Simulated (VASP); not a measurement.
# Cu6Sn5 (C2/c) in VASP: single point with PBEsol

Aim: the single point of Cu6Sn5 with PBEsol.

All numbers are computed with VASP 6.6.1; they aren't measurements. Logs are shortened: lines on timing, memory, paths and dates and some standing lists are left out, and cuts for length are marked.

### 1 The cell of the first run

The structure is monoclinic, space group C2/c (No. 15). The conventional cell has a = 10.928 Å, b = 7.244 Å, c = 9.764 Å, α = 90.00°, β = 98.44°, γ = 90.00°. Cu (site symmetry 1) has 3 Cu at 2.51 to 2.59 Å and 6 Sn at 2.67 to 2.82 Å within 3.3 Å. Within 3.3 Å of Cu (site symmetry 1) lie 3 Cu at 2.51 to 2.63 Å and 6 Sn at 2.67 to 2.80 Å. Within 3.3 Å of Cu (site symmetry -1) lie 4 Cu at 2.51 to 2.70 Å and 6 Sn at 2.75 to 2.84 Å. Within 3.4 Å of Cu (site symmetry 2) lie 6 Cu at 2.59 to 2.70 Å and 5 Sn at 2.61 to 2.70 Å. Sn (site symmetry 1) has 7 Cu at 2.64 to 2.82 Å and 4 Sn at 3.27 to 3.44 Å within 3.5 Å. Within 3.5 Å of Sn (site symmetry 1) lie 7 Cu at 2.67 to 2.77 Å and 3 Sn at 3.30 to 3.32 Å. Within 3.4 Å of Sn (site symmetry 2) lie 7 Cu at 2.61 to 2.84 Å and 4 Sn at 3.27 to 3.32 Å.

### 2 Single point, PBEsol

Contents of INCAR:

```
ALGO = Fast
EDIFF = 1E-6
ENCUT = 520
GGA = PS
ISIF = 2
ISMEAR = 0
LASPH = T
LCHARG = F
LREAL = Auto
LUSENCCL = F
LWAVE = F
NBANDS = 153
NELM = 80
PREC = Accurate
SIGMA = 0.1
```

Contents of KPOINTS:

```
k-points
0
Gamma
  6 6 4
```

Contents of POSCAR:

```
Cu6Sn5
1.0
    5.4637910881     -3.6221294822      0.0170472447
    5.4637910881      3.6221294822      0.0170472447
   -1.4629872029      0.0000000000      9.6537501103
Cu Sn
12 10
Direct
    0.6289805427      0.5738764932      0.2038254213
    0.4261235068      0.3710194573      0.2961745787
    0.3710194573      0.4261235068      0.7961745787
    0.5738764932      0.6289805427      0.7038254213
    0.8018985235      0.8113938746      0.6098504206
    0.1886061254      0.1981014765      0.8901495794
    0.1981014765      0.1886061254      0.3901495794
    0.8113938746      0.8018985235      0.1098504206
    0.0000000000      0.0000000000      0.0000000000
    0.0000000000      0.0000000000      0.5000000000
    0.8398967437      0.1601032563      0.2500000000
    0.1601032563      0.8398967437      0.7500000000
    0.2292886483      0.5543575385      0.5286308242
    0.4456424615      0.7707113517      0.9713691758
    0.7707113517      0.4456424615      0.4713691758
    0.5543575385      0.2292886483      0.0286308242
    0.6314469894      0.9413702387      0.3575025428
    0.0586297613      0.3685530106      0.1424974572
    0.3685530106      0.0586297613      0.6424974572
    0.9413702387      0.6314469894      0.8575025428
    0.2006705002      0.7993294998      0.2500000000
    0.7993294998      0.2006705002      0.7500000000
```

Potentials or basis: VASP PAW PBE potentials, release 64 (Cu, Sn_d).

Started as:

```
> cat potpaw_PBE.64/Cu/POTCAR potpaw_PBE.64/Sn_d/POTCAR > POTCAR
> mpirun -np 1 vasp_std > vasp.out
```

OUTCAR:

```text
EDIFF = 1E-6
   ENCUT = 520
   GGA = PS
   ISIF = 2
   ISMEAR = 0
   LASPH = T
   LREAL = Auto
   NELM = 80
   PREC = Accurate

 ion  position               nearest neighbor table
   1  0.629  0.574  0.204-   2 2.51   8 2.55  11 2.59  14 2.67  21 2.68  17 2.68  18 2.71  15 2.78
                            16 2.82
   2  0.426  0.371  0.296-   1 2.51   7 2.55  11 2.59  13 2.67  21 2.68  18 2.68  17 2.71  16 2.78
                            15 2.82
   3  0.371  0.426  0.796-   4 2.51   6 2.55  12 2.59  16 2.67  22 2.68  19 2.68  20 2.71  13 2.78
                            14 2.82
   4  0.574  0.629  0.704-   3 2.51   5 2.55  12 2.59  15 2.67  22 2.68  20 2.68  19 2.71  14 2.78
                            13 2.82
   5  0.802  0.811  0.610-  10 2.51   4 2.55  12 2.63  15 2.67  17 2.67  19 2.70  20 2.72  22 2.74
                            13 2.80
   6  0.189  0.198  0.890-   9 2.51   3 2.55  12 2.63  16 2.67  18 2.67  20 2.70  19 2.72  22 2.74
                            14 2.80
   7  0.198  0.189  0.390-  10 2.51   2 2.55  11 2.63  13 2.67  19 2.67  17 2.70  18 2.72  21 2.74
                            15 2.80
   8  0.811  0.802  0.110-   9 2.51   1 2.55  11 2.63  14 2.67  20 2.67  18 2.70  17 2.72  21 2.74
                            16 2.80
   9  0.000  0.000  0.000-   6 2.51   8 2.51  11 2.70  12 2.70  14 2.75  16 2.75  18 2.77  20 2.77
                            21 2.84  22 2.84
  10  0.000  0.000  0.500-   5 2.51   7 2.51  11 2.70  12 2.70  13 2.75  15 2.75  17 2.77  19 2.77
                            21 2.84  22 2.84
  11  0.840  0.160  0.250-   1 2.59   2 2.59  21 2.61   8 2.63   7 2.63  16 2.64  15 2.64  18 2.70
                            17 2.70  10 2.70   9 2.70
  12  0.160  0.840  0.750-   3 2.59   4 2.59  22 2.61   6 2.63   5 2.63  14 2.64  13 2.64  20 2.70
                            19 2.70  10 2.70   9 2.70
  13  0.229  0.554  0.529-  12 2.64   2 2.67   7 2.67  10 2.75   3 2.78   5 2.80   4 2.82  21 3.27
                            19 3.31  15 3.32  15 3.44
  14  0.446  0.771  0.971-  12 2.64   1 2.67   8 2.67   9 2.75   4 2.78   6 2.80   3 2.82  21 3.27
                            20 3.31  16 3.32  16 3.44
  15  0.771  0.446  0.471-  11 2.64   4 2.67   5 2.67  10 2.75   1 2.78   7 2.80   2 2.82  22 3.27
                            17 3.31  13 3.32  13 3.44
  16  0.554  0.229  0.029-  11 2.64   3 2.67   6 2.67   9 2.75   2 2.78   8 2.80   1 2.82  22 3.27
                            18 3.31  14 3.32  14 3.44
  17  0.631  0.941  0.358-   5 2.67   1 2.68  11 2.70   7 2.70   2 2.71   8 2.72  10 2.77  19 3.30
                            15 3.31  21 3.32  21 3.73
  18  0.059  0.369  0.142-   6 2.67   2 2.68  11 2.70   8 2.70   1 2.71   7 2.72   9 2.77  20 3.30
                            16 3.31  21 3.32  21 3.73
  19  0.369  0.059  0.642-   7 2.67   3 2.68  12 2.70   5 2.70   4 2.71   6 2.72  10 2.77  17 3.30
                            13 3.31  22 3.32  22 3.73
  20  0.941  0.631  0.858-   8 2.67   4 2.68  12 2.70   6 2.70   3 2.71   5 2.72   9 2.77  18 3.30
                            14 3.31  22 3.32  22 3.73
  21  0.201  0.799  0.250-  11 2.61   2 2.68   1 2.68   8 2.74   7 2.74  10 2.84   9 2.84  13 3.27
                            14 3.27  17 3.32  18 3.32  18 3.73  17 3.73
  22  0.799  0.201  0.750-  12 2.61   4 2.68   3 2.68   6 2.74   5 2.74  10 2.84   9 2.84  15 3.27
                            16 3.27  19 3.32  20 3.32  19 3.73  20 3.73

  LATTYP: Found a base centered monoclinic cell.
 ALAT       =    10.9276353641
 B/A-ratio  =     0.6629301512
 C/A-ratio  =     0.8935122229
 COS(beta)  =    -0.1467496623

  Lattice vectors:

 A1 = (   5.4637910881,  -3.6221294822,   0.0170472447)
 A2 = (   5.4637910881,   3.6221294822,   0.0170472447)
 A3 = (  -1.4629872029,   0.0000000000,   9.6537501103)

Analysis of symmetry for initial positions (statically):
=====================================================================
 Subroutine PRICEL returns:
 Original cell was already a primitive cell.

 Routine SETGRP: Setting up the symmetry group for a
 base centered monoclinic supercell.

 Subroutine GETGRP returns: Found  4 space group operations
 (whereof  2 operations were pure point group operations)
 out of a pool of  4 trial point group operations.

The static configuration has the point symmetry S_2 .
 The point group associated with its full space group is C_2h.

Analysis of symmetry for dynamics (positions and initial velocities):
=====================================================================
 Subroutine PRICEL returns:
 Original cell was already a primitive cell.

 Routine SETGRP: Setting up the symmetry group for a
 base centered monoclinic supercell.

 Subroutine GETGRP returns: Found  4 space group operations
 (whereof  2 operations were pure point group operations)
 out of a pool of  4 trial point group operations.

The dynamic configuration has the point symmetry S_2 .
 The point group associated with its full space group is C_2h.

 Subroutine INISYM returns: Found  4 space group operations
 (whereof  2 operations are pure point group operations),
 and found     1 'primitive' translations

----------------------------------------------------------------------------------------

                                     Primitive cell

  volume of cell :     382.2869

  direct lattice vectors                    reciprocal lattice vectors
     5.463791088 -3.622129482  0.017047245     0.091468303 -0.138040344  0.013861655
     5.463791088  3.622129482  0.017047245     0.091468303  0.138040344  0.013861655
    -1.462987203  0.000000000  9.653750110    -0.000323042  0.000000000  0.103537732

  length of vectors
     6.555389054  6.555389054  9.763975765     0.166173802  0.166173802  0.103538236

  position of ions in fractional coordinates (direct lattice)
     0.628980543  0.573876493  0.203825421
     0.426123507  0.371019457  0.296174579
     0.371019457  0.426123507  0.796174579
     0.573876493  0.628980543  0.703825421
     0.801898524  0.811393875  0.609850421
     0.188606125  0.198101476  0.890149579
[... 14 lines left out ...]
     0.200670500  0.799329500  0.250000000
     0.799329500  0.200670500  0.750000000

  ion indices of the primitive-cell ions
   primitive index   ion index
                 1           1
                 2           2
                 3           3
                 4           4
                 5           5
                 6           6
[... 14 lines left out ...]
                21          21
                22          22

----------------------------------------------------------------------------------------

 KPOINTS: k-points

Automatic generation of k-mesh.
 Grid dimensions read from file:
 generate k-points for:    6    6    4

 Generating k-lattice:

  Cartesian coordinates                     Fractional coordinates (reciprocal lattice)
     0.015244717 -0.023006724  0.002310276     0.166666667 -0.000000000 -0.000000000
     0.015244717  0.023006724  0.002310276    -0.000000000  0.166666667 -0.000000000
    -0.000080760  0.000000000  0.025884433     0.000000000  0.000000000  0.250000000

  Length of vectors
     0.027695634  0.027695634  0.025884559

  Shift w.r.t. Gamma in fractional coordinates (k-lattice)
     0.000000000  0.000000000  0.000000000

 Subroutine IBZKPT returns following result:
 ===========================================

 Found     47 irreducible k-points:

 Following reciprocal coordinates:
            Coordinates               Weight
  0.000000  0.000000  0.000000      1.000000
  0.166667  0.000000  0.000000      4.000000
  0.333333  0.000000  0.000000      4.000000
  0.500000  0.000000  0.000000      2.000000
  0.166667  0.166667  0.000000      2.000000
  0.333333  0.166667  0.000000      4.000000
[... 16 lines left out ...]
 -0.333333  0.166667  0.250000      4.000000
 -0.166667  0.166667  0.250000      4.000000
 [... further k-points ...]
   k-points           NKPTS =     47   k-points in BZ     NKDIM =     47   number of bands    NBANDS=    153
   number of dos      NEDOS =    301   number of ions     NIONS =     22
   total plane-waves  NPLWV = 200000
   dimension x,y,z NGX =    50 NGY =   50 NGZ =   80
   dimension x,y,z NGXF=   100 NGYF=  100 NGZF=  160
   ions per type =              12  10
   NGX,Y,Z   is equivalent  to a cutoff of  12.68, 12.68, 13.62 a.u.
   NGXF,Y,Z  is equivalent  to a cutoff of  25.36, 25.36, 27.24 a.u.
 SYSTEM =  unknown system
   PREC   = accura    normal or accurate (medium, high low for compatibility)
   ISTART =      0    job   : 0-new  1-cont  2-samecut
   ICHARG =      2    charge: 1-file 2-atom 10-const
   ISPIN  =      1    spin polarized calculation?
   LNONCOLLINEAR =      F non collinear calculations
   LSORBIT =      F    spin-orbit coupling
   LASPH  =      T    aspherical Exc in radial PAW
   ENCUT  =  520.0 eV  38.22 Ry    6.18 a.u.  12.19 12.19 18.15*2*pi/ulx,y,z
   NELM   =     80;   NELMIN=  2; NELMDL= -5     # of ELM steps
   EDIFF  = 0.1E-05   stopping-criterion for ELM
   LREAL  =      T    real-space projection
   EDIFFG = 0.1E-04   stopping-criterion for IOM
   NSW    =      0    number of steps for IOM
   IBRION =     -1    ionic relax: 0-MD 1-quasi-New 2-CG
   NFREE  =      0    steps in history (QN), initial steepest desc. (CG)
   ISIF   =      2    stress and relaxation
   ISYM   =      2    0-nonsym 1-usesym 2-fastsym
   POTIM  = 0.5000    time-step for ionic-motion
   TEBEG  =    0.0;   TEEND  =   0.0 temperature during run
   PSTRESS=    0.0 pullay stress
   NELECT =     272.0000    total number of electrons
   NUPDOWN=      -1.0000    fix difference up-down
   EMIN   =  10.00;   EMAX   =-10.00  energy-range for DOS
   EFERMI =   0.00;   METHOD = LEGACY
   ISMEAR =     0;   SIGMA  =   0.10  broadening in eV -4-tet -1-fermi 0-gaus
   EFERMI_NEDOS =   21; number of points for ismear=-14 and -15
   IALGO  =     68    algorithm
   IMIX   =      4    mixing-type and parameters
     AMIX     =   0.40;   BMIX     =  1.00
     AMIX_MAG =   1.60;   BMIX_MAG =  1.00
  volume/ion in A,a.u.               =      17.38       117.26
  Fermi-wavevector in a.u.,A,eV,Ry     =   1.461508  2.761851 29.062139  2.136007
  Thomas-Fermi vector in A             =   2.577832
   LORBIT       =      0    0 simple, 1 ext, 2 COOP (PROOUT), +10 PAW based schemes
   GGA     = PS    functional components
   LHFCALC =     F    Hartree Fock is set to
   AEXX    =    0.0000 exact exchange contribution
   IVDW    =     0    specifies the selected vdW correction
   LEPSILON=     F    determine dielectric tensor
   LRPA    =     F    only Hartree local field effects (RPA)
 non-spin polarized calculation
 RMM-DIIS sequential band-by-band and
 Gauss-broadening in eV      SIGMA  =   0.10
  energy-cutoff  :      520.00
  volume of cell :      382.29
 maximum number of plane-waves:     10322
 NGX is ok and might be reduce to    50
   NGX = 25   NGY = 25   NGZ = 37

 number of electron     271.9999980 magnetization

 Free energy of the ion-electron system (eV)
  ---------------------------------------------------
  ext. energy  EPLUGINS =         0.00000000
  ---------------------------------------------------
  free energy    TOTEN  =       -95.34882795 eV

  energy without entropy =      -95.31973348  energy(sigma->0) =      -95.33428072

 E-fermi :   8.8450     XC(G=0): -11.7130

 val. band max:        8.8218467342   @ k =   0.5000   0.1667   0.2500
 cond. band min:       8.8516561562   @ k =   0.5000   0.3333   0.2500
 fundamental gap:      0.0298094219
 Fermi energy:         8.8450454375

 k-point     1 :       0.0000    0.0000    0.0000
  band No.  band energies     occupation
      1     -12.7220      2.00000
      2     -12.6996      2.00000
      3     -12.6920      2.00000
      4     -12.6726      2.00000
      5     -12.6634      2.00000
      6     -12.6605      2.00000
[... 3613 lines left out ...]
    147      11.7253      0.00000
    148      12.0930      0.00000

 [... further k-points ...]

 [bands above 148 left out]

------------------------ aborting loop because EDIFF is reached ----------------------------------------

  FORCE on cell =-STRESS in cart. coord.  units (eV):
  Direction    XX          YY          ZZ          XY          YZ          ZX
  --------------------------------------------------------------------------------------
  -------------------------------------------------------------------------------------
  Total        0.4785434      0.3676090      0.3816200      0.0000000      0.0000000     -0.0393140
  in kB        2.0055918      1.5406617      1.5993825      0.0000000      0.0000000     -0.1647662
  external PRESSURE =       1.7152120 kB  Pullay stress =       0.0000000 kB

 VOLUME and BASIS-vectors are now :
 -----------------------------------------------------------------------------
  energy-cutoff  :      520.00
  volume of cell :      382.29
      direct lattice vectors                 reciprocal lattice vectors
     5.463791088 -3.622129482  0.017047245     0.091468303 -0.138040344  0.013861655
     5.463791088  3.622129482  0.017047245     0.091468303  0.138040344  0.013861655
    -1.462987203  0.000000000  9.653750110    -0.000323042  0.000000000  0.103537732

 POSITION                                       TOTAL-FORCE (eV/Angst)
 -----------------------------------------------------------------------------------
      6.27397     -0.19959      1.98819         0.001727     -0.000757     -0.002423
      3.92212     -0.19959      2.87278        -0.001727     -0.000757      0.002423
      3.19063      0.19959      7.69966        -0.001727      0.000757      0.002423
      5.54247      0.19959      6.81506         0.001727      0.000757     -0.002423
      7.92249      0.03439      5.91485        -0.001690     -0.001598      0.002346
      0.81061      0.03439      8.59987         0.001690     -0.001598     -0.002346
[... 14 lines left out ...]
      5.09804      2.16842      2.43048         0.000000     -0.007093      0.000000
      4.36655     -2.16842      7.25736         0.000000      0.007093      0.000000
 -----------------------------------------------------------------------------------
    total drift:                                0.000000      0.000000     -0.000000

  FREE ENERGIE OF THE ION-ELECTRON SYSTEM (eV)
  ---------------------------------------------------
  free  energy   TOTEN  =       -95.3488279506 eV

  energy  without entropy=      -95.3197334827  energy(sigma->0) =      -95.33428072
```

Wall time 7.4 min (1 × NVIDIA H100 80GB with 1 thread of Intel Xeon 8481C, shared host); peak memory 2.5 GiB.

Results:

```yaml
Free_energy: -95.3488 eV
Pressure: 0.2 GPa
Largest_force: 0.015 eV/Å
Band_gap_on_the_k_mesh: zero (bands 136 and 137 overlap by 1.00 eV)
```

Forces on the atoms (eV/Å):
```
Cu   0.002 -0.001 -0.002
Cu  -0.002 -0.001  0.002
Cu  -0.002  0.001  0.002
Cu   0.002  0.001 -0.002
Cu  -0.002 -0.002  0.002
Cu   0.002 -0.002 -0.002
Cu   0.002  0.002 -0.002
Cu  -0.002  0.002  0.002
Cu   0.000  0.000  0.000
Cu   0.000  0.000  0.000
Cu   0.000 -0.001  0.000
Cu   0.000  0.001  0.000
Sn  -0.002 -0.007 -0.003
Sn   0.002 -0.007  0.003
Sn   0.002  0.007  0.003
Sn  -0.002  0.007 -0.003
Sn  -0.014  0.000  0.006
Sn   0.014  0.000 -0.006
Sn   0.014  0.000 -0.006
Sn  -0.014  0.000  0.006
Sn   0.000 -0.007  0.000
Sn   0.000  0.007  0.000
```

Levels at points of the mesh, in eV from the Fermi level:
| k point | band 133 | band 134 | band 135 | band 136 | band 137 | band 138 | band 139 | band 140 |
| --- | --- | --- | --- | --- | --- | --- | --- | --- |
| (0.00, 0.00, 0.00) | -1.46 | -0.73 | -0.48 | 0.14 | 0.24 | 0.74 | 0.91 | 1.02 |
| (0.50, 0.00, 0.00) | -1.23 | -1.02 | -0.57 | -0.45 | -0.37 | 0.11 | 0.33 | 0.50 |
| (0.50, 0.50, 0.00) | -0.59 | -0.54 | -0.42 | -0.23 | 0.50 | 0.66 | 0.80 | 0.83 |
| (0.00, 0.00, 0.50) | -1.21 | -1.21 | -0.82 | -0.82 | -0.04 | -0.04 | 1.21 | 1.21 |
| (0.50, 0.00, 0.50) | -0.44 | -0.44 | -0.15 | -0.14 | 0.18 | 0.27 | 0.51 | 0.61 |
| (0.50, 0.50, 0.50) | -0.56 | -0.56 | 0.33 | 0.33 | 0.50 | 0.50 | 1.51 | 1.51 |

Caveat: the PAW data sets were made with another functional, which shifts forces and pressure a little; spin-orbit coupling is left out, which moves the levels of the heavy elements.

The gap in the log of VASP goes by the Fermi energy; the results here count the filled bands.